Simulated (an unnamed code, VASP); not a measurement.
## MnAs: VASP beside the unnamed code

Aim: how closely do two programs agree when they are given the same cell, functional and k mesh? The cell is taken from a series of VASP runs on this material, whose earlier steps may have relaxed, scaled or displaced it; both programs get it as it stands.

Calculated with the unnamed code; plane waves, with VASP 6.6.1 beside it; relaxation of cell and atoms at PBEsol.

## 1. The structure

It takes space group P6_3/mmc (No. 194, hexagonal). The conventional cell has a = 3.586 Å, b = 3.586 Å, c = 5.352 Å, α = 90.00°, β = 90.00°, γ = 120.00°. Nearest to As lie 6 Mn at 2.46 Å. Mn has 6 As at 2.46 Å and 2 Mn at 2.68 Å nearest. Farther neighbours are not listed.

## 2. The unnamed code: relaxation of cell and atoms, PBEsol

The unnamed code runs on its default PAW (the set named soft_2) files.

The relaxed volume is the usual yardstick between codes: its relative difference is about their pressure difference at one cell divided by the bulk modulus.

input.yaml

```yaml
crystal:
  lattice:
    - [3.5855992892, 0.0, 0.0]
    - [-1.7927996446, 3.1052200722, 0.0]
    - [0.0, 0.0, 5.3523322145]
  atoms:
    - { symbol: As, position: [0.6666666667, 0.3333333333, 0.75] }
    - { symbol: As, position: [0.3333333333, 0.6666666667, 0.25] }
    - { symbol: Mn, position: [0.0, 0.0, 0.5], spin: 4.0 }
    - { symbol: Mn, position: [0.0, 0.0, 0.0], spin: 4.0 }
hamiltonian:
  xc: pbesol
  pseudopotentials: { kind: paw }
magnetization:
  spin_polarized: true
kpoints:
  mp_grid: { grid: [6, 6, 4] }
scf:
  occupations: { method: gaussian, width: 0.03 }
relax:
  f_tol: 0.01
  max_steps: 60
  cell: { stress_tol: 0.05 }
output:
  forces: true
  stress: true
```

Command:

```
> dft run input.yaml --threads 4 --pin off --max-ram 9216MiB --backend cpu --events-out ev --progress --plain --runs-dir out
```

Numbers of over 12 decimals in the logs are rounded to 6 here.

The log of the run:

```text
Engine: dft, aarch64-unknown-linux-gnu
Pseudopotentials: kind: paw
Pseudopotential: As, paw, valence charge 15, recommended cutoff 420 eV (normal), As.paw
Pseudopotential: Mn, paw, valence charge 15, recommended cutoff 420 eV (normal), Mn.paw
Functional definition: PBEsol
  exchange = pbesol_x
  correlation = pbesol_c
Crystal: 4 atoms, lattice volume = 59.593 Å³
Basis set: ecut = 420 eV, 1139 PW (Γ), exchange–correlation on 48×48×72 points (8 copies of the dense FFT grid, shifted against one another)
Bands: 41, of which v1, the nominal top of the filled ones, is band 30 counted from 1 (29 counted from 0)
Symmetry: 24 space group operations
Space group: P63/mmc (ITA 194), of the structure as read, at distance tolerance 3.9e-5 Å
Magnetic group: BNS 194.263 (UNI 1493), of the structure as read, at distance tolerance 3.9e-5 Å
k-points: 21 of 144
Non-local potential: As, projectors of the file, l = 0: 2, l = 1: 2, l = 2: 3, l = 3: 1
Non-local potential: Mn, projectors of the file, l = 0: 3, l = 1: 2, l = 2: 3, l = 3: 1
PAW form: soft (Blöchl's): semilocal exchange-correlation on the pseudo side does not see the compensation charge
PAW frozen core: As, regenerated for the run's functional, and the local potential with it (the file was generated under x = pbe(κ = 0.804, μ = 0.219515), c = pbe(β = 0.066725))
PAW frozen core: Mn, regenerated for the run's functional, and the local potential with it (the file was generated under x = pbe(κ = 0.804, μ = 0.219515), c = pbe(β = 0.066725))
PAW one-centre angular grid: As, 590 points (default); XC on 64 Gauss nodes
PAW one-centre angular grid: Mn, 590 points (default); XC on 64 Gauss nodes
Initial density: superposition of atomic densities (chi_scale 0.1, normalization cell)
Starting moments: Σ|m| = 8 μB on 2 of 4 sites
Initial wavefunctions: pseudopotential atomic-orbital guess
Functional: x = pbesol(κ = 0.804, μ = 0.123457), c = pbesol(β = 0.046)
iter 1 solved again at ethr=1.65e-3 eV; its pass at ethr=3.10e-3 eV (dr2=9.90e-1 eV) is discarded
SCF iter   1: F=—  HF=-17362.647721 eV  |F-HF|=—  |Δ(HF+E_count)|=         —  Δρ=4.70e-2 (↑4.70e-2 ↓2.49e-2)  dr2=9.96e-1  dr2_m=4.88e-1  M=6.474 μB ∫|m|=7.111 μB  β_m=0.30  ethr=1.65e-3  ⟨swp⟩=1.1  Hψ=8075  notcnv=0
Mixer restart at iter 1: flushing history
preconditioner: auto → Resta (q_TF=auto, 2.731 Å⁻¹)  ε∞=7.3  [insulator: Δε(μ)=0.056 eV  Ē_g=9.411 eV  σ=0.030 eV  W_gap=0.69  n_scr=22 (ndim 8)  ℏωp=23.6 eV  f_vac=0.000  D(μ)=3.52/eV (n_scr^D=34)  ε∞_Penn≈7.3]
spin=Collinear: Resta preconditioning applied to the charge; magnetization (m = ρ↑ − ρ↓) channel mixes plain (no charge-response kernel on spin).
SCF iter   2: F=—  HF=-17362.619947 eV  |F-HF|=—  |Δ(HF+E_count)|=   2.78e-2  Δρ=2.51e-2 (↑2.27e-2 ↓2.51e-2)  dr2=2.84e-1  dr2_m=2.38e-1  M=6.355 μB ∫|m|=7.050 μB  β_m=0.44  ethr=1.65e-3  ⟨swp⟩=2.5  Hψ=2386  notcnv=0
preconditioner: auto → Kerker (q_TF=auto, 2.731 Å⁻¹)  [metal: Δε(μ)=0.007 eV  Ē_g=9.283 eV  σ=0.030 eV  W_gap=0.13  n_scr=22 (ndim 8)  ℏωp=23.6 eV  f_vac=0.000  D(μ)=4.09/eV (n_scr^D=42)]
spin=Collinear: Kerker preconditioning applied to the charge; magnetization (m = ρ↑ − ρ↓) channel mixes plain (no charge-response kernel on spin).
SCF iter   3: F=—  HF=-17363.248299 eV  |F-HF|=—  |Δ(HF+E_count)|=         —  Δρ=5.56e-2 (↑5.56e-2 ↓3.90e-2)  dr2=2.57e-1  dr2_m=1.18e0  M=5.420 μB ∫|m|=5.971 μB  β_m=1.00  ethr=4.73e-4  ⟨swp⟩=2.1  Hψ=2348  notcnv=0  defer=100
Mixer restart at iter 3: flushing history
SCF iter   4: F=—  HF=-17364.455187 eV  |F-HF|=—  |Δ(HF+E_count)|=    1.21e0  Δρ=4.43e-2 (↑4.43e-2 ↓1.94e-2)  dr2=2.24e0  dr2_m=9.25e-2  M=5.611 μB ∫|m|=6.204 μB  β_m=0.44  ethr=8.33e-5  ⟨swp⟩=3.6  Hψ=3920  notcnv=0  defer=105
SCF iter   5: F=—  HF=-17364.468925 eV  |F-HF|=—  |Δ(HF+E_count)|=   1.37e-2  Δρ=1.70e-2 (↑1.12e-2 ↓1.70e-2)  dr2=1.96e-1  dr2_m=9.12e-2  M=5.171 μB ∫|m|=5.725 μB  β_m=0.45  ethr=8.33e-5  ⟨swp⟩=4.6  Hψ=4416  notcnv=0  defer=158
SCF iter   6: F=—  HF=-17364.472237 eV  |F-HF|=—  |Δ(HF+E_count)|=   3.31e-3  Δρ=1.29e-2 (↑7.46e-3 ↓1.29e-2)  dr2=1.38e-1  dr2_m=4.53e-2  M=5.129 μB ∫|m|=5.667 μB  β_m=0.41  ethr=8.33e-5  ⟨swp⟩=2.0  Hψ=2235  notcnv=0  defer=161
SCF iter   7: F=—  HF=-17364.445523 eV  |F-HF|=—  |Δ(HF+E_count)|=   2.67e-2  Δρ=4.39e-3 (↑4.39e-3 ↓2.30e-3)  dr2=1.47e-2  dr2_m=2.39e-3  M=5.123 μB ∫|m|=5.614 μB  β_m=0.66  ethr=8.33e-5  ⟨swp⟩=2.7  Hψ=2650  notcnv=0  defer=161
SCF iter   8: F=—  HF=-17364.441141 eV  |F-HF|=—  |Δ(HF+E_count)|=   4.38e-3  Δρ=1.34e-3 (↑1.34e-3 ↓1.05e-3)  dr2=2.95e-3  dr2_m=2.93e-4  M=5.125 μB ∫|m|=5.619 μB  β_m=0.75  ethr=2.45e-5  ⟨swp⟩=2.7  Hψ=3533  notcnv=0  defer=167
SCF iter   9: F=—  HF=-17364.441510 eV  |F-HF|=—  |Δ(HF+E_count)|=   3.70e-4  Δρ=8.86e-4 (↑6.97e-4 ↓8.86e-4)  dr2=3.05e-4  dr2_m=2.93e-4  M=5.125 μB ∫|m|=5.623 μB  β_m=0.87  ethr=4.92e-6  ⟨swp⟩=2.0  Hψ=2372  notcnv=0  defer=167
SCF iter  10: F=—  HF=-17364.441565 eV  |F-HF|=—  |Δ(HF+E_count)|=   5.43e-5  Δρ=1.67e-4 (↑1.25e-4 ↓1.67e-4)  dr2=4.98e-5  dr2_m=1.40e-6  M=5.125 μB ∫|m|=5.620 μB  β_m=0.79  ethr=5.08e-7  ⟨swp⟩=2.0  Hψ=2623  notcnv=0  defer=167
SCF iter  11: F=—  HF=-17364.441542 eV  |F-HF|=—  |Δ(HF+E_count)|=   2.22e-5  Δρ=1.97e-4 (↑1.97e-4 ↓1.14e-4)  dr2=1.10e-5  dr2_m=1.13e-5  M=5.125 μB ∫|m|=5.620 μB  β_m=0.88  ethr=8.30e-8  ⟨swp⟩=2.0  Hψ=2642  notcnv=0  defer=167
SCF iter  12: F=—  HF=-17364.441541 eV  |F-HF|=—  |Δ(HF+E_count)|=   1.67e-6  Δρ=1.18e-4 (↑7.23e-5 ↓1.18e-4)  dr2=2.19e-6  dr2_m=4.75e-6  M=5.125 μB ∫|m|=5.620 μB  β_m=0.94  ethr=1.83e-8  ⟨swp⟩=3.0  Hψ=3003  notcnv=0  defer=167
SCF iter  13: F=—  HF=-17364.441540 eV  |F-HF|=—  |Δ(HF+E_count)|=   3.66e-7  Δρ=2.10e-5 (↑1.50e-5 ↓2.10e-5)  dr2=8.09e-7  dr2_m=7.04e-9  M=5.125 μB ∫|m|=5.621 μB  β_m=0.97  ethr=3.64e-9  ⟨swp⟩=2.0  Hψ=2551  notcnv=0  defer=167
SCF iter  14: F=—  HF=-17364.441540 eV  |F-HF|=—  |Δ(HF+E_count)|=   1.19e-7  Δρ=2.76e-6 (↑2.76e-6 ↓1.48e-6)  dr2=1.01e-8  dr2_m=3.32e-10  M=5.125 μB ∫|m|=5.621 μB  β_m=0.99  ethr=1.35e-9  ⟨swp⟩=2.0  Hψ=2084  notcnv=0  defer=167
SCF iter  15: F=-17364.441540 eV  HF=-17364.441540 eV  |F-HF|=4.91e-10  |Δ(HF+E_count)|=  5.28e-10  Δρ=5.72e-7 (↑3.67e-7 ↓5.72e-7)  dr2=6.09e-10  dr2_m=1.07e-11  M=5.125 μB ∫|m|=5.621 μB  ethr=1.69e-11  ⟨swp⟩=2.0  Hψ=4611  notcnv=0
SCF 1 converged in 15 iterations: F = -17364.441540 eV  dr2 = 6.09e-10
  greatest PAW one-centre occupation: 1.002 electrons in one spin orbital (limit 2), on the Mn atom at site 3 (counted from 0), in its partial waves of l = 1
relax step   1: F+E_penalty+E_count = -17364.44154043 eV  Δ(F+E_penalty+E_count) = +0.000e0 eV  max|allowed force component| = 2.776e-17 eV/Å  Δτ_max = 0.0000 Å  P = -0.282 GPa  Ω = 59.593 Å³  (15 SCF iters, dr2 threshold 1.00e-7 eV, accepted)
[...]
relax step   2: F+E_penalty+E_count = -17364.44167764 eV  Δ(F+E_penalty+E_count) = -1.372e-4 eV  max|allowed force component| = 3.441e-17 eV/Å  Δτ_max = 0.0000 Å  P = -0.039 GPa  Ω = 59.498 Å³  energy of the carried Pulay correction = +2.170e-5 eV  (7 SCF iters, dr2 threshold 3.63e-7 eV, accepted)
[...]
relax step   3: F+E_penalty+E_count = -17364.44168380 eV  Δ(F+E_penalty+E_count) = -6.159e-6 eV  max|allowed force component| = 1.359e-17 eV/Å  Δτ_max = 0.0000 Å  P = +0.000 GPa  Ω = 59.483 Å³  energy of the carried Pulay correction = +2.525e-5 eV  (7 SCF iters, dr2 threshold 8.17e-9 eV, accepted)
[...]
relax step   4: F+E_penalty+E_count = -17364.44165815 eV  Δ(F+E_penalty+E_count) = +2.565e-5 eV  max|allowed force component| = 1.214e-17 eV/Å  Δτ_max = 0.0000 Å  P = +0.000 GPa  Ω = 59.483 Å³  stress off target by 6.92e-4 GPa  SCF on the basis re-selected at this cell (its energy is not comparable with the rows above)  (5 SCF iters)
basis re-selected at this cell: Δ(F+E_penalty+E_count) = +2.565e-5 eV, ΔP = -0.000 GPa vs the last step (what re-selecting the basis moved, of the pressure what is left beyond the Pulay correction that the steps carried, after the strain that the cell walked since its last selection, with what the two solves' SCF thresholds leave and, on support functions, any second-order correction that the steps lacked; it is no m [...]
SCF converged after 5 iterations
Magnetization: 5.1242 μB (32.5621 up, 27.4379 down)
Absolute magnetization: 5.6101 μB (∫|ρ↑−ρ↓|, with the PAW one-centre terms)
Spin contamination: 0.1364 ħ² per cell (⟨S²⟩ above its minimum at these occupations)
Per-site moments (μB) at R_I (Å): [(-0.074878, 1.016209), (-0.074878, 1.016209), (2.514680, 1.016209), (2.514680, 1.016209)]
Free energy (F): -17364.441658 eV
Harris-Foulkes:  -17364.441658 eV  (|F-HF|=3.64e-12)
Internal energy: -17364.441510 eV  (E = F + TS)
E sigma→0 (E₀):  -17364.441584 eV
Entropy (-TS):   -0.000148 eV (-0.037 meV/atom)
Fermi energy:    15.378355 eV
--- Per-component energies (eV) ---
  E_band       = -790.674310
  E_kinetic    = 824.296002
  E_local      = -6646.420578  (includes V_loc(G=0)·N_el)
  E_nonlocal   = -844.467389
  E_hartree    = 3235.337626
  E_xc         = -386.014721
  E_vxc        = -452.669368  (∫ρ·V_xc dr)
  E_paw        = -6132.211686  (= ΣΔE_a)
  E_vpaw       = -142.088218  (= ΣTr[D̂ρ^β])
  E_aug_tail   = -0.000001  (compensation charges beyond the density's cutoff)
  E_ewald      = -7417.232921
  E_core_change = 2.272158  (= ΣΔE_core)
  E_smearing   = -0.000148  (= −TS)
  E_closure    = 0.000000  (closes the sum)
  Σ components = -17364.441658   (vs F -17364.441658, Δ=0.00e0)
--- Forces (eV/Å), atoms counted from 1 ---
  atom   1  As    -0.00000000     0.00000000     0.00000000
  atom   2  As     0.00000000    -0.00000000    -0.00000000
  atom   3  Mn    -0.00000000     0.00000000     0.00000000
  atom   4  Mn     0.00000000     0.00000000     0.00000000
  max |Σ_I F_I| component: 3.47e-18 eV/Å
--- Stress (GPa, compression-positive) ---
        0.000692       0.000000       0.000000
        0.000000       0.000692       0.000000
        0.000000       0.000000      -0.000251
  P = ⅓ Tr σ = 0.0004 GPa (0.004 kbar)
--- Relaxed structure (3 steps of the walk, 3 accepted, 1 SCFs on fresh bases) ---
  F+E_penalty+E_count = -17364.44165815 eV   max|allowed force component| = 1.214e-17 eV/Å   (the final SCF, on the basis selected at the relaxed cell)
  cell:  # Å, volume = 59.4829 Å³
    - [3.584744, 0, 1.0704007635133477e-19]
    - [-1.792372, 3.104479, 0]
    - [1.5978195071239484e-19, 0, 5.344974]
  atoms:
    - { symbol: As, position: [0.666667, 0.333333, 0.750000] }
    - { symbol: As, position: [0.333333, 0.666667, 0.25] }
    - { symbol: Mn, position: [0, 0, 0.5] }
    - { symbol: Mn, position: [0, 0, 0] }
```

Wall time 6.3 s (4 threads of Arm Neoverse V2, shared host); peak memory 0.43 GiB; 23 s of CPU time.

(Part 1 of 2 ends here.)

[Lines on the potential files, build, host, timing and source positions are cut from VASP's logs without a mark.]

[Logs are printed without paths, hosts, clocks, repeated set-up lines and the standing remarks that a program may print on its own settings, such as how far it seeks lower states.]

[Hosts, paths, dates, database ids (printed as entryN), source tags and the programs' standing remarks are cut or masked in the printed files.]
